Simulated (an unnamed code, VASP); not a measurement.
# Cross-check of HfO2 between VASP and the unnamed code, part 2 of 3

Wanted: the spread between two codes on one cell, functional and k mesh.

VASP 6.6.1 and the unnamed code.

So far: Starting point; VASP: zone-centre phonons, LDA.

## Step 2: VASP: zone-centre phonons, LDA (continued)

Level of this step: LDA; plane waves and PAW (Hf_pv, O) (VASP).

OUTCAR, selected parts (step 2):

```text
ion  position               nearest neighbor table
   1  0.034  0.269  0.243-  11 2.00   5 2.08   8 2.09  10 2.11   6 2.12   7 2.16   9 2.18   2 3.34
                             2 3.34   4 3.40   4 3.40   3 3.42   3 3.42   4 3.66   4 3.66   3 3.68
   2  0.466  0.269  0.743-  12 2.00   6 2.08   7 2.09   9 2.11   5 2.12   8 2.16  10 2.18   1 3.34
                             1 3.34   3 3.40   3 3.40   4 3.42   4 3.42   3 3.66   3 3.66   4 3.68
   3  0.534  0.731  0.243-   5 2.00  11 2.08   9 2.09   7 2.11  12 2.12  10 2.16   8 2.18   4 3.34
                             4 3.34   2 3.40   2 3.40   1 3.42   1 3.42   2 3.66   2 3.66   1 3.68
   4  0.966  0.731  0.743-   6 2.00  12 2.08  10 2.09   8 2.11  11 2.12   9 2.16   7 2.18   3 3.34
                             3 3.34   1 3.40   1 3.40   2 3.42   2 3.42   1 3.66   1 3.66   2 3.68
   5  0.370  0.075  0.378-   3 2.00   1 2.08   2 2.12
   6  0.130  0.075  0.878-   4 2.00   2 2.08   1 2.12
   7  0.738  0.456  0.491-   2 2.09   3 2.11   1 2.16   4 2.18
   8  0.762  0.456  0.991-   1 2.09   4 2.11   2 2.16   3 2.18
   9  0.262  0.544  0.991-   3 2.09   2 2.11   4 2.16   1 2.18
  10  0.238  0.544  0.491-   4 2.09   1 2.11   3 2.16   2 2.18
  11  0.870  0.925  0.378-   1 2.00   3 2.08   4 2.12
  12  0.630  0.925  0.878-   2 2.00   4 2.08   3 2.12

  LATTYP: Found a simple orthorhombic cell.
 ALAT       =     4.9112559449
 B/A-ratio  =     1.0210592920
 C/A-ratio  =     1.0406882200

 Subroutine GETGRP returns: Found  4 space group operations
 (whereof  1 operations were pure point group operations)

The static configuration has the point symmetry C_1 .
 The point group associated with its full space group is C_2v.

 Found     27 irreducible k-points:

   k-points           NKPTS =     27   k-points in BZ     NKDIM =     27   number of bands    NBANDS=     56

   dimension x,y,z NGX =    40 NGY =   40 NGZ =   40
   dimension x,y,z NGXF=    80 NGYF=   80 NGZF=   80

   ENCUT  =  560.0 eV  41.16 Ry    6.42 a.u.   9.86  9.48  9.68*2*pi/ulx,y,z

   NELECT =      88.0000    total number of electrons

 k-points in reciprocal lattice and weights: Automatic mesh
   0.00000000  0.00000000  0.00000000       0.016
   0.25000000  0.00000000  0.00000000       0.031
   0.50000000  0.00000000  0.00000000       0.016
   0.00000000  0.25000000  0.00000000       0.031
   0.25000000  0.25000000  0.00000000       0.062
   0.50000000  0.25000000  0.00000000       0.031
   0.00000000  0.50000000  0.00000000       0.016
   0.25000000  0.50000000  0.00000000       0.031
   0.50000000  0.50000000  0.00000000       0.016
[...]
0.25000000  0.50000000  0.50000000       0.031
   0.50000000  0.50000000  0.50000000       0.016

 average (electrostatic) potential at core
       1 -36.9912       2 -37.0181       3 -36.9887       4 -37.0129       5 -70.4352
       6 -70.4503       7 -70.9390       8 -70.9402       9 -70.9401      10 -70.9399
      11 -70.4352      12 -70.4464

 E-fermi :   3.9168

 k-point     1 :       0.0000    0.0000    0.0000
  band No.  band energies     occupation
    ...
     40       2.6040      2.00000
     41       2.8396      2.00000
     42       3.6087      2.00000
     43       3.7341      2.00000
     44       3.7684      2.00000
     45       8.5943      0.00000
     46       9.0397      0.00000
     47       9.0770      0.00000
     48       9.5754      0.00000
     49       9.7307      0.00000
    ...

 k-point     2 :       0.2500    0.0000    0.0000
  band No.  band energies     occupation
    ...
     40       2.8469      2.00000
     41       2.9910      2.00000
     42       3.2194      2.00000
     43       3.4606      2.00000
     44       3.4911      2.00000
     45       8.7127      0.00000
     46       9.0373      0.00000
     47       9.2365      0.00000
     48       9.5037      0.00000
     49       9.5902      0.00000
    ...

 k-point     3 :       0.5000    0.0000    0.0000
  band No.  band energies     occupation
    ...
     40       2.9647      2.00000
     41       2.9934      2.00000
     42       2.9995      2.00000
     43       3.3259      2.00000
     44       3.3306      2.00000
     45       8.9374      0.00000
     46       8.9396      0.00000
[...]
---------------------------------------------------
  free  energy   TOTEN  =      -132.7214407865 eV

  energy  without entropy=     -132.7214407865  energy(sigma->0) =     -132.72144079

 Eigenvectors and eigenvalues of the dynamical matrix
 ----------------------------------------------------

   1 f  =   23.013463 THz   144.597850 2PiTHz  767.646481 cm-1    95.175991 meV
             X         Y         Z           dx          dy          dz
      0.171711  1.321835  1.219392     0.018150    0.028186   -0.005061
      2.383832  1.321835  3.726733    -0.018150    0.028186   -0.005061
      2.727255  3.589421  1.219392    -0.018150    0.028186    0.005061
      4.939375  3.589421  3.726733     0.018150    0.028186    0.005061
      1.890817  0.366728  1.897574     0.214907   -0.347068   -0.084689
      0.664726  0.366728  4.404915    -0.214907   -0.347068   -0.084689
      3.773647  2.240067  2.464378     0.093333    0.253119   -0.047506
      3.892983  2.240067  4.971719    -0.093333    0.253119   -0.047506
      1.337440  2.671189  4.971719     0.093333    0.253119    0.047506
      1.218103  2.671189  2.464378    -0.093333    0.253119    0.047506
      4.446360  4.544528  1.897574    -0.214907   -0.347068    0.084689
      3.220270  4.544528  4.404915     0.214907   -0.347068    0.084689

   2 f  =   21.497360 THz   135.071895 2PiTHz  717.074736 cm-1    88.905896 meV
             X         Y         Z           dx          dy          dz
      0.171711  1.321835  1.219392    -0.015779    0.017542   -0.006887
      2.383832  1.321835  3.726733    -0.015779   -0.017542    0.006887
      2.727255  3.589421  1.219392     0.015779    0.017542    0.006887
      4.939375  3.589421  3.726733     0.015779   -0.017542   -0.006887
      1.890817  0.366728  1.897574     0.323507   -0.212165    0.008231
      0.664726  0.366728  4.404915     0.323507    0.212165   -0.008231
      3.773647  2.240067  2.464378    -0.312705    0.020701    0.038008
      3.892983  2.240067  4.971719    -0.312705   -0.020701   -0.038008
      1.337440  2.671189  4.971719     0.312705   -0.020701    0.038008
      1.218103  2.671189  2.464378     0.312705    0.020701   -0.038008
      4.446360  4.544528  1.897574    -0.323507   -0.212165   -0.008231
      3.220270  4.544528  4.404915    -0.323507    0.212165    0.008231

   3 f  =   21.301188 THz   133.839308 2PiTHz  710.531134 cm-1    88.094593 meV
             X         Y         Z           dx          dy          dz
      0.171711  1.321835  1.219392    -0.007572    0.013135   -0.015956
      2.383832  1.321835  3.726733    -0.007572   -0.013135    0.015956
      2.727255  3.589421  1.219392    -0.007572   -0.013135   -0.015956
      4.939375  3.589421  3.726733    -0.007572    0.013135    0.015956
      1.890817  0.366728  1.897574    -0.053275   -0.006989   -0.152135
      0.664726  0.366728  4.404915    -0.053275    0.006989    0.152135
      3.773647  2.240067  2.464378     0.078639    0.076924   -0.459763
      3.892983  2.240067  4.971719     0.078639   -0.076924    0.459763
      1.337440  2.671189  4.971719     0.078639    0.076924    0.459763
      1.218103  2.671189  2.464378     0.078639   -0.076924   -0.459763
      4.446360  4.544528  1.897574    -0.053275    0.006989   -0.152135
      3.220270  4.544528  4.404915    -0.053275   -0.006989    0.152135

   4 f  =   20.536826 THz   129.036682 2PiTHz  685.034773 cm-1    84.933449 meV
             X         Y         Z           dx          dy          dz
      0.171711  1.321835  1.219392    -0.015361    0.030670   -0.034099
      2.383832  1.321835  3.726733    -0.015361   -0.030670    0.034099
      2.727255  3.589421  1.219392     0.015361    0.030670    0.034099
      4.939375  3.589421  3.726733     0.015361   -0.030670   -0.034099
      1.890817  0.366728  1.897574     0.095894   -0.243110   -0.109265
      0.664726  0.366728  4.404915     0.095894    0.243110    0.109265
      3.773647  2.240067  2.464378     0.237794    0.145840   -0.299346
      3.892983  2.240067  4.971719     0.237794   -0.145840    0.299346
      1.337440  2.671189  4.971719    -0.237794   -0.145840   -0.299346
      1.218103  2.671189  2.464378    -0.237794    0.145840    0.299346
      4.446360  4.544528  1.897574    -0.095894   -0.243110    0.109265
      3.220270  4.544528  4.404915    -0.095894    0.243110   -0.109265

   5 f  =   20.011339 THz   125.734951 2PiTHz  667.506417 cm-1    82.760211 meV
             X         Y         Z           dx          dy          dz
      0.171711  1.321835  1.219392     0.022163    0.043073   -0.014953
      2.383832  1.321835  3.726733     0.022163   -0.043073    0.014953
      2.727255  3.589421  1.219392     0.022163   -0.043073   -0.014953
      4.939375  3.589421  3.726733     0.022163    0.043073    0.014953
      1.890817  0.366728  1.897574    -0.137181    0.372249    0.221609
      0.664726  0.366728  4.404915    -0.137181   -0.372249   -0.221609
      3.773647  2.240067  2.464378     0.063226    0.191250   -0.018896
      3.892983  2.240067  4.971719     0.063226   -0.191250    0.018896
      1.337440  2.671189  4.971719     0.063226    0.191250    0.018896
      1.218103  2.671189  2.464378     0.063226   -0.191250   -0.018896
      4.446360  4.544528  1.897574    -0.137181   -0.372249    0.221609
      3.220270  4.544528  4.404915    -0.137181    0.372249   -0.221609

   6 f  =   19.014158 THz   119.469475 2PiTHz  634.244027 cm-1    78.636202 meV
             X         Y         Z           dx          dy          dz
      0.171711  1.321835  1.219392    -0.038953   -0.019636    0.012118
      2.383832  1.321835  3.726733     0.038953   -0.019636    0.012118
      2.727255  3.589421  1.219392    -0.038953    0.019636    0.012118
      4.939375  3.589421  3.726733     0.038953    0.019636    0.012118
      1.890817  0.366728  1.897574     0.187017   -0.410379   -0.094637
      0.664726  0.366728  4.404915    -0.187017   -0.410379   -0.094637
      3.773647  2.240067  2.464378     0.001544   -0.180759    0.054148
      3.892983  2.240067  4.971719    -0.001544   -0.180759    0.054148
      1.337440  2.671189  4.971719    -0.001544    0.180759    0.054148
      1.218103  2.671189  2.464378     0.001544    0.180759    0.054148
      4.446360  4.544528  1.897574     0.187017    0.410379   -0.094637
      3.220270  4.544528  4.404915    -0.187017    0.410379   -0.094637

   7 f  =   17.984467 THz   112.999741 2PiTHz  599.897256 cm-1    74.377747 meV
             X         Y         Z           dx          dy          dz
      0.171711  1.321835  1.219392     0.031801    0.031548   -0.002555
      2.383832  1.321835  3.726733     0.031801   -0.031548    0.002555
      2.727255  3.589421  1.219392    -0.031801    0.031548    0.002555
      4.939375  3.589421  3.726733    -0.031801   -0.031548   -0.002555
      1.890817  0.366728  1.897574     0.054493   -0.172039   -0.092086
      0.664726  0.366728  4.404915     0.054493    0.172039    0.092086
      3.773647  2.240067  2.464378     0.222107    0.050588    0.393763
      3.892983  2.240067  4.971719     0.222107   -0.050588   -0.393763
      1.337440  2.671189  4.971719    -0.222107   -0.050588    0.393763
      1.218103  2.671189  2.464378    -0.222107    0.050588   -0.393763
      4.446360  4.544528  1.897574    -0.054493   -0.172039    0.092086
      3.220270  4.544528  4.404915    -0.054493    0.172039   -0.092086

   8 f  =   17.688537 THz   111.140356 2PiTHz  590.026088 cm-1    73.153879 meV
             X         Y         Z           dx          dy          dz
      0.171711  1.321835  1.219392     0.010955   -0.007823    0.041545
      2.383832  1.321835  3.726733    -0.010955   -0.007823    0.041545
      2.727255  3.589421  1.219392    -0.010955   -0.007823   -0.041545
      4.939375  3.589421  3.726733     0.010955   -0.007823   -0.041545
      1.890817  0.366728  1.897574    -0.093862    0.053674    0.019597
      0.664726  0.366728  4.404915     0.093862    0.053674    0.019597
      3.773647  2.240067  2.464378     0.481571   -0.027661   -0.057815
      3.892983  2.240067  4.971719    -0.481571   -0.027661   -0.057815
      1.337440  2.671189  4.971719     0.481571   -0.027661    0.057815
    [... 420 further lines ...]
      1.218103  2.671189  2.464378     0.137788   -0.000063    0.000002
      4.446360  4.544528  1.897574     0.138123   -0.000084   -0.000036
      3.220270  4.544528  4.404915     0.138123    0.000084    0.000036

 ELASTIC MODULI CONTR FROM IONIC RELAXATION (kBar)
 Direction    XX          YY          ZZ          XY          YZ          ZX
 --------------------------------------------------------------------------------
 XX        -397.9739    -79.4721   -186.3267     -0.0000      0.0000     -0.0000
 YY         -79.4721   -928.6404   -315.3645     -0.0000      0.0000      0.0000
 ZZ        -186.3267   -315.3645   -478.2566     -0.0000      0.0000      0.0000
 XY          -0.0000     -0.0000     -0.0000   -352.0217     -0.0000     -0.0000
 YZ           0.0000      0.0000      0.0000     -0.0000   -397.2615     -0.0000
 ZX          -0.0000      0.0000      0.0000     -0.0000     -0.0000   -216.3176
 --------------------------------------------------------------------------------

 total charge
# of ion       s       p       d       tot
------------------------------------------
    1        0.334   6.707   1.590   8.630
    2        0.334   6.707   1.590   8.630
    3        0.334   6.707   1.590   8.630
    4        0.334   6.707   1.590   8.630
    5        1.551   3.551   0.000   5.101
    6        1.551   3.551   0.000   5.101
    7        1.549   3.570   0.000   5.119
    8        1.549   3.570   0.000   5.119
    9        1.549   3.570   0.000   5.119
   10        1.549   3.570   0.000   5.119
   11        1.551   3.551   0.000   5.101
   12        1.551   3.551   0.000   5.101
--------------------------------------------------
tot         13.731  55.311   6.359  75.401
```

CONTCAR:

```
HfO2
   1.00000000000000
     5.1110862070999996    0.0000000000000000    0.0000000000000000
     0.0000000000000000    4.9112559448999997    0.0000000000000000
     0.0000000000000000    0.0000000000000000    5.0146835179000000
  Hf              O
     4     8
Direct
     0.0335958741000013    0.2691439978000005    0.2431642037999993
     0.4664041258999987    0.2691439978000005    0.7431642037999993
     0.5335958741000013    0.7308560021999995    0.2431642037999993
     0.9664041258999987    0.7308560021999995    0.7431642037999993
     0.3699442002999973    0.0746709826999989    0.3784034768999973
     0.1300557997000027    0.0746709826999989    0.8784034768999973
     0.7383257581999985    0.4561088119999966    0.4884411035138154
     0.7616742418000015    0.4561088119999965    0.9914323192000012
     0.2616742418000015    0.5438911880000035    0.9914323192000012
     0.2383257581999985    0.5438911880000035    0.4914323192000012
     0.8699442002999973    0.9253290173000011    0.3784034768999973
     0.6300557997000027    0.9253290173000011    0.8784034768999973
```

Harder data sets than Hf_pv exist (the GW ones), and pressures, volumes and forces can shift noticeably with them.

Wall times of the underlying runs (LDA, HfO2, 12 atoms, k-mesh 4×4×4), on shared hosts:

| program | run | cutoff | hardware | wall time |
| --- | --- | --- | --- | --- |
| VASP | finite displacements | 560 eV | 16 MPI ranks of AMD EPYC 9R45 (Zen 5) | not given |
| unnamed code | DFPT phonons | 420 eV | 4 threads of Arm Neoverse N1 | 9 min |

(Continued in part 3 of 3.)

[Lines on the potential files, build, host, timing and source positions are cut from VASP's logs without a mark.]

[Logs are printed without paths, hosts, clocks, repeated set-up lines and the standing remarks that a program may print on its own settings, such as how far it seeks lower states.]

[Hosts, paths, dates, database ids (printed as entryN), source tags and the programs' standing remarks are cut or masked in the printed files.]
